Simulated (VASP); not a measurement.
# SiN: pressure against volume scale, fitted and tested on a withheld row

System: SiN, 2 Si and 2 N in the cell, space group R-3m. It takes the structure of a Materials Project entry for HfTiN2 (space group 166 there), with some of its atoms replaced by other elements, volume scaled by an estimate. From the study “A VASP study of SiN (vdW-DF): structure first, properties next”.

Method: vdW-DF; plane waves and PAW (Si, N); invented cell (VASP 6.6.1). Settings shared by all rows: PAW datasets (Si, N), PAW release PBE 64, 9×9×9 k-mesh, ENCUT 520 eV, ISMEAR 0, SIGMA 0.05 eV. The other levels ran on the cell relaxed with vdW-DF, and without spin-orbit coupling unless named. All values are for a static lattice at zero temperature.

Computed values, one withheld:

```
volume scale  pressure (GPa)
        0.94               ?
        0.96            7.95
        0.98            3.80
           1            0.05
        1.02           -3.34
        1.04           -6.39
        1.06           -9.15
```

Choose a law, fit it, and give the withheld pressure (volume scale = 0.94).

**Law.** The bulk modulus is B = −dP/d ln V, and it changes with volume, so the pressure is fitted as a parabola in u = ln(V/1). In symbols, P = c0 + c1 u + c2 u², with pressure in GPa.

**Fit.** Least squares on 6 rows gives c0 = 0.054518, c1 = -178.655 and c2 = 357.47.

```
volume scale          u  computed     fit  computed − fit
        0.96  -0.040822      7.95   7.943           0.007
        0.98  -0.020203      3.80   3.810          -0.010
           1          0      0.05   0.055          -0.005
        1.02   0.019803     -3.34  -3.343           0.003
        1.04   0.039221     -6.39  -6.403           0.013
        1.06   0.058269     -9.15  -9.142          -0.008
```

At V = 1, where u = 0, the slope gives B = −dP/d ln V = 179 GPa. The fit crosses zero pressure at u = 3.0e-4, V = 1.

Shape and fractional positions are held, so this modulus can lie above that of a cell free to relax.

**Prediction.** At volume scale = 0.94, u = -0.061875, so the law predicts 12.477 GPa. The computed value is 12.55 GPa, 0.073 above the prediction (0.6 % of it). The row lies beyond the fitted rows, so this is an extrapolation. The miss is 8.9 times the rms residual of the fit, 0.008.

Measured cost of this study's runs, whether or not they are used above (VASP, SCF, vdW-DF, SiN, 4 atoms, k-mesh 9×9×9, cutoff 520 eV): 7 runs, 2 to 2.4 min each, on 2 MPI ranks of Intel Xeon 6975P-C (Granite Rapids), shared host.

[Lines on the potential files, build, host, timing and source positions are cut from VASP's logs without a mark.]

[Logs are printed without paths, hosts, clocks, repeated set-up lines and the standing remarks that a program may print on its own settings, such as how far it seeks lower states.]

[Hosts, paths, dates, database ids (printed as entryN), source tags and the programs' standing remarks are cut or masked in the printed files.]

[A measured line is paired with the nearest computed mode of its activity, which favours agreement.]

[In band tables of VASP the shares of atoms and orbitals are scaled to a sum of 1 inside the atoms' spheres.]
